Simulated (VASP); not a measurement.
# HfSc (P-6m2) in VASP: notebook

The runs below take HfSc through single point, with PBEsol.

Everything below comes from runs of VASP 6.6.1. Logs are shortened: lines on timing, memory, paths and dates and some standing lists are left out, and cuts for length are marked.

**1. The cell of the first run**

Symmetry: P-6m2, No. 187, hexagonal system. Conventional cell: a = 2.977 Å, b = 2.977 Å, c = 4.691 Å, α = 90.00°, β = 90.00°, γ = 120.00°. Within 3.8 Å of Hf (site symmetry -6m2) lie 6 Sc at 2.91 Å and 6 Hf at 2.98 Å. Sc (site symmetry -6m2) has 6 Hf at 2.91 Å and 6 Sc at 2.98 Å within 3.8 Å.

**2. Single point, PBEsol**

Contents of INCAR:

```
SYSTEM = HfSc
PREC = Accurate ; ENCUT = 520
EDIFF = 1E-6 ; ISMEAR = 0
SIGMA = 0.1 ; LREAL = .FALSE.
LASPH = .TRUE. ; NELM = 80
ALGO = Fast ; ISIF = 2
LWAVE = .FALSE. ; LCHARG = .TRUE.
GGA = PS ; LELF = .TRUE.
LVHAR = .TRUE. ; NBANDS = 18
```

Contents of KPOINTS:

```
Automatic mesh
0
G
  18 18 10
  0 0 0
```

Contents of POSCAR:

```
HfSc
1.0
    2.9772216757      0.0000000000      0.0000000000
   -1.4886108378      2.5783496039      0.0000000000
    0.0000000000      0.0000000000      4.6905825771
Hf Sc
1 1
Direct
    0.6666666667      0.3333333333      0.5000000000
    0.3333333333      0.6666666667      0.0000000000
```

Potentials or basis: VASP PAW PBE potentials, release 64 (Hf_pv, Sc_sv).

Launch:

```bash
cat potpaw_PBE.64/Hf_pv/POTCAR potpaw_PBE.64/Sc_sv/POTCAR > POTCAR
mpirun -np 1 vasp_std > vasp.out
```

OUTCAR:

```text
SYSTEM = HfSc
   PREC = Accurate
   ENCUT = 520
   EDIFF = 1E-6
   ISMEAR = 0
   LREAL = .FALSE.
   LASPH = .TRUE.
   NELM = 80
   ISIF = 2
   GGA = PS

 ion  position               nearest neighbor table
   1  0.667  0.333  0.500-   2 2.91   2 2.91   2 2.91   2 2.91   2 2.91   2 2.91
   2  0.333  0.667  0.000-   1 2.91   1 2.91   1 2.91   1 2.91   1 2.91   1 2.91

  LATTYP: Found a hexagonal cell.
 ALAT       =     2.9772216757
 C/A-ratio  =     1.5754898654

  Lattice vectors:

 A1 = (   2.9772216757,   0.0000000000,   0.0000000000)
 A2 = (  -1.4886108378,   2.5783496039,   0.0000000000)
 A3 = (   0.0000000000,   0.0000000000,   4.6905825771)

Analysis of symmetry for initial positions (statically):
=====================================================================
 Subroutine PRICEL returns:
 Original cell was already a primitive cell.

 Routine SETGRP: Setting up the symmetry group for a
 hexagonal supercell.

 Subroutine GETGRP returns: Found 12 space group operations
 (whereof 12 operations were pure point group operations)
 out of a pool of 24 trial point group operations.

The static configuration has the point symmetry D_3h.

Analysis of symmetry for dynamics (positions and initial velocities):
=====================================================================
 Subroutine PRICEL returns:
 Original cell was already a primitive cell.

 Routine SETGRP: Setting up the symmetry group for a
 hexagonal supercell.

 Subroutine GETGRP returns: Found 12 space group operations
 (whereof 12 operations were pure point group operations)
 out of a pool of 24 trial point group operations.

The dynamic configuration has the point symmetry D_3h.

 Subroutine INISYM returns: Found 12 space group operations
 (whereof 12 operations are pure point group operations),
 and found     1 'primitive' translations

----------------------------------------------------------------------------------------

                                     Primitive cell

  volume of cell :      36.0064

  direct lattice vectors                    reciprocal lattice vectors
     2.977221676  0.000000000  0.000000000     0.335883622  0.193922500  0.000000000
    -1.488610838  2.578349604  0.000000000     0.000000000  0.387844999  0.000000000
     0.000000000  0.000000000  4.690582577     0.000000000  0.000000000  0.213193134

  length of vectors
     2.977221676  2.977221676  4.690582577     0.387844999  0.387844999  0.213193134

  position of ions in fractional coordinates (direct lattice)
     0.666666667  0.333333333  0.500000000
     0.333333333  0.666666667  0.000000000

  ion indices of the primitive-cell ions
   primitive index   ion index
                 1           1
                 2           2

----------------------------------------------------------------------------------------

 KPOINTS: Automatic mesh

Automatic generation of k-mesh.
 Grid dimensions read from file:
 generate k-points for:   18   18   10

 Generating k-lattice:

  Cartesian coordinates                     Fractional coordinates (reciprocal lattice)
     0.018660201  0.010773472  0.000000000     0.055555556 -0.000000000  0.000000000
     0.000000000  0.021546944  0.000000000     0.000000000  0.055555556  0.000000000
     0.000000000  0.000000000  0.021319313     0.000000000  0.000000000  0.100000000

  Length of vectors
     0.021546944  0.021546944  0.021319313

  Shift w.r.t. Gamma in fractional coordinates (k-lattice)
     0.000000000  0.000000000  0.000000000

 Subroutine IBZKPT returns following result:
 ===========================================

 Found    222 irreducible k-points:

 Following reciprocal coordinates:
            Coordinates               Weight
  0.000000  0.000000  0.000000      1.000000
  0.055556  0.000000  0.000000      6.000000
  0.111111  0.000000  0.000000      6.000000
  0.166667  0.000000  0.000000      6.000000
  0.222222  0.000000  0.000000      6.000000
  0.277778  0.000000  0.000000      6.000000
[... 16 lines left out ...]
  0.333333  0.111111  0.000000     12.000000
  0.388889  0.111111  0.000000     12.000000
 [... further k-points ...]
   k-points           NKPTS =    222   k-points in BZ     NKDIM =    222   number of bands    NBANDS=     18
   number of dos      NEDOS =    301   number of ions     NIONS =      2
   total plane-waves  NPLWV =  20736
   dimension x,y,z NGX =    24 NGY =   24 NGZ =   36
   dimension x,y,z NGXF=    48 NGYF=   48 NGZF=   72
   ions per type =               1   1
   NGX,Y,Z   is equivalent  to a cutoff of  13.40, 13.40, 12.76 a.u.
   NGXF,Y,Z  is equivalent  to a cutoff of  26.80, 26.80, 25.52 a.u.
 SYSTEM =  HfSc
   PREC   = accura    normal or accurate (medium, high low for compatibility)
   ISTART =      0    job   : 0-new  1-cont  2-samecut
   ICHARG =      2    charge: 1-file 2-atom 10-const
   ISPIN  =      1    spin polarized calculation?
   LNONCOLLINEAR =      F non collinear calculations
   LSORBIT =      F    spin-orbit coupling
   LASPH  =      T    aspherical Exc in radial PAW
   ENCUT  =  520.0 eV  38.22 Ry    6.18 a.u.   5.54  5.54  8.72*2*pi/ulx,y,z
   NELM   =     80;   NELMIN=  2; NELMDL= -5     # of ELM steps
   EDIFF  = 0.1E-05   stopping-criterion for ELM
   LREAL  =      F    real-space projection
   EDIFFG = 0.1E-04   stopping-criterion for IOM
   NSW    =      0    number of steps for IOM
   IBRION =     -1    ionic relax: 0-MD 1-quasi-New 2-CG
   NFREE  =      0    steps in history (QN), initial steepest desc. (CG)
   ISIF   =      2    stress and relaxation
   ISYM   =      2    0-nonsym 1-usesym 2-fastsym
   POTIM  = 0.5000    time-step for ionic-motion
   TEBEG  =    0.0;   TEEND  =   0.0 temperature during run
   PSTRESS=    0.0 pullay stress
   NELECT =      21.0000    total number of electrons
   NUPDOWN=      -1.0000    fix difference up-down
   EMIN   =  10.00;   EMAX   =-10.00  energy-range for DOS
   EFERMI =   0.00;   METHOD = LEGACY
   ISMEAR =     0;   SIGMA  =   0.10  broadening in eV -4-tet -1-fermi 0-gaus
   EFERMI_NEDOS =   21; number of points for ismear=-14 and -15
   IALGO  =     68    algorithm
   IMIX   =      4    mixing-type and parameters
     AMIX     =   0.40;   BMIX     =  1.00
     AMIX_MAG =   1.60;   BMIX_MAG =  1.00
  volume/ion in A,a.u.               =      18.00       121.49
  Fermi-wavevector in a.u.,A,eV,Ry     =   1.367796  2.584760 25.454677  1.870866
  Thomas-Fermi vector in A             =   2.493817
   LORBIT       =      0    0 simple, 1 ext, 2 COOP (PROOUT), +10 PAW based schemes
   GGA     = PS    functional components
   LHFCALC =     F    Hartree Fock is set to
   AEXX    =    0.0000 exact exchange contribution
   IVDW    =     0    specifies the selected vdW correction
   LEPSILON=     F    determine dielectric tensor
   LRPA    =     F    only Hartree local field effects (RPA)
 non-spin polarized calculation
 RMM-DIIS sequential band-by-band and
 Gauss-broadening in eV      SIGMA  =   0.10
  energy-cutoff  :      520.00
  volume of cell :       36.01
 maximum number of plane-waves:      1014
 NGX is ok and might be reduce to    24
   NGX = 11   NGY = 11   NGZ = 17

 number of electron      21.0000001 magnetization

 Free energy of the ion-electron system (eV)
  ---------------------------------------------------
  ext. energy  EPLUGINS =         0.00000000
  ---------------------------------------------------
  free energy    TOTEN  =       -16.50818714 eV

  energy without entropy =      -16.49332247  energy(sigma->0) =      -16.50075480

 E-fermi :   5.8342     XC(G=0): -11.9073

 val. band max:        5.8325677239   @ k =   0.3889   0.0556   0.0000
 cond. band min:       5.8345383940   @ k =   0.3333   0.1111   0.3000
 fundamental gap:      0.0019706701
 Fermi energy:         5.8341825824

 k-point     1 :       0.0000    0.0000    0.0000
  band No.  band energies     occupation
      1     -42.4385      2.00000
      2     -24.3172      2.00000
      3     -23.4435      2.00000
      4     -23.4435      2.00000
      5     -21.1223      2.00000
      6     -20.8214      2.00000
[... 10 lines left out ...]
     17       9.0148      0.00000
     18      11.8872      0.00000

 k-point     2 :       0.0556    0.0000    0.0000
  band No.  band energies     occupation
      1     -42.4347      2.00000
      2     -24.3084      2.00000
      3     -23.4804      2.00000
      4     -23.4519      2.00000
      5     -21.1236      2.00000
      6     -20.8461      2.00000
[... 10 lines left out ...]
     17       8.9302      0.00000
     18      11.9476      0.00000

 k-point     3 :       0.1111    0.0000    0.0000
  band No.  band energies     occupation
      1     -42.4236      2.00000
      2     -24.2827      2.00000
      3     -23.5853      2.00000
      4     -23.4757      2.00000
      5     -21.1273      2.00000
      6     -20.9167      2.00000
[... 10 lines left out ...]
     17       8.7753      0.00000
     18      12.1213      0.00000

 k-point     4 :       0.1667    0.0000    0.0000
  band No.  band energies     occupation
      1     -42.4066      2.00000
      2     -24.2430      2.00000
      3     -23.7429      2.00000
      4     -23.5121      2.00000
      5     -21.1332      2.00000
      6     -21.0234      2.00000
[... 375 lines left out ...]
      4     -23.7164      2.00000
      5     -21.4040      2.00000
      6     -21.1611      2.00000
[... 10 lines left out ...]
     17      12.1635      0.00000
     18      12.3941      0.00000

 k-point    23 :       0.3333    0.1111    0.0000
  band No.  band energies     occupation
      1     -42.3203      2.00000
      2     -24.4227      2.00000
      3     -24.0351      2.00000
      4     -23.7613      2.00000
      5     -21.4894      2.00000
      6     -21.1685      2.00000
[... 10 lines left out ...]
     17      12.4211      0.00000
     18      13.0827      0.00000

 k-point    24 :       0.3889    0.1111    0.0000
  band No.  band energies     occupation
      1     -42.3096      2.00000
      2     -24.5020      2.00000
      3     -24.0087      2.00000
      4     -23.7904      2.00000
      5     -21.5445      2.00000
      6     -21.1735      2.00000
[... 10 lines left out ...]
     17      12.4342      0.00000
     18      13.7095      0.00000

 [... further k-points ...]

------------------------ aborting loop because EDIFF is reached ----------------------------------------

  FORCE on cell =-STRESS in cart. coord.  units (eV):
  Direction    XX          YY          ZZ          XY          YZ          ZX
  --------------------------------------------------------------------------------------
  -------------------------------------------------------------------------------------
  Total        5.6153026      5.6153026      5.6244682      0.0000000      0.0000000      0.0000000
  in kB      249.8641703    249.8641703    250.2720106      0.0000000      0.0000000      0.0000000
  external PRESSURE =     250.0001171 kB  Pullay stress =       0.0000000 kB

 VOLUME and BASIS-vectors are now :
 -----------------------------------------------------------------------------
  energy-cutoff  :      520.00
  volume of cell :       36.01
      direct lattice vectors                 reciprocal lattice vectors
     2.977221676  0.000000000  0.000000000     0.335883622  0.193922500  0.000000000
    -1.488610838  2.578349604  0.000000000     0.000000000  0.387844999  0.000000000
     0.000000000  0.000000000  4.690582577     0.000000000  0.000000000  0.213193134

 POSITION                                       TOTAL-FORCE (eV/Angst)
 -----------------------------------------------------------------------------------
      1.48861      0.85945      2.34529        -0.000000     -0.000000      0.000000
     -0.00000      1.71890      0.00000         0.000000      0.000000      0.000000
 -----------------------------------------------------------------------------------
    total drift:                                0.000000     -0.000000     -0.000000

  FREE ENERGIE OF THE ION-ELECTRON SYSTEM (eV)
  ---------------------------------------------------
  free  energy   TOTEN  =       -16.5081871373 eV

  energy  without entropy=      -16.4933224679  energy(sigma->0) =      -16.50075480
```

Run time: 4.5 min. Hardware: 1 thread of Intel Xeon 8259CL, shared host; peak memory 0.28 GiB.

What came out:

| Quantity | Value |
| --- | --- |
| Free energy | -16.5082 eV |
| Pressure | 25.0 GPa |
| Band gap on the k mesh | zero (an odd number of electrons rules out a gap without spin polarisation) |

Caveat: the cell stands under pressure; the PAW data sets were made with another functional, which shifts forces and pressure a little; spin-orbit coupling is left out, which moves the levels of the heavy elements.

**3. Single point, PBEsol**

This run uses another cell than the first one, of 19.78 Å³/atom.

Contents of INCAR:

```
PREC = Accurate ; ENCUT = 520
EDIFF = 1E-6 ; ISMEAR = 0
SIGMA = 0.1 ; LREAL = False
LASPH = True ; NELM = 80
ALGO = Normal ; ISIF = 2
LWAVE = False ; LCHARG = False
GGA = PS ; NBANDS = 18
```

Contents of KPOINTS:

```
Automatic mesh
0
Gamma
  15 15 8
```

Contents of POSCAR:

```
HfSc
1.0
    3.0776178598      0.0000000000      0.0000000000
   -1.5388089299      2.6652952497      0.0000000000
    0.0000000000      0.0000000000      4.8225366860
Hf Sc
1 1
Direct
    0.6666666667      0.3333333333      0.5000000000
    0.3333333333      0.6666666667      0.0000000000
```

Potentials or basis: VASP PAW PBE potentials, release 64 (Hf_pv, Sc_sv).

Launch:

```bash
cat potpaw_PBE.64/Hf_pv/POTCAR potpaw_PBE.64/Sc_sv/POTCAR > POTCAR
mpirun -np 1 vasp_std > vasp.out
```

Wall time 2.2 min (1 thread of Intel Xeon 8259CL, shared host); peak memory 0.23 GiB.

The run converged. Its results:

```yaml
Free_energy: -16.9101 eV
Pressure: 11.9 GPa
Band_gap_on_the_k_mesh: zero (an odd number of electrons rules out a gap without spin polarisation)
```

Levels at points of the mesh, in eV from the Fermi level:
```
           k point  band 7  band 8  band 9  band 10  band 11  band 12  band 13  band 14  band 15  band 16
(0.00, 0.00, 0.00)  -26.98   -6.61   -2.86     1.38     1.64     1.64     2.06     2.45     2.45     2.92
(0.00, 0.00, 0.50)  -26.98   -5.30   -3.63     0.46     1.08     1.40     1.40     1.70     1.70     4.46
```

Caveat: the cell stands under pressure; the PAW data sets were made with another functional, which shifts forces and pressure a little; spin-orbit coupling is left out, which moves the levels of the heavy elements.

(Continued in part 2 of 2.)
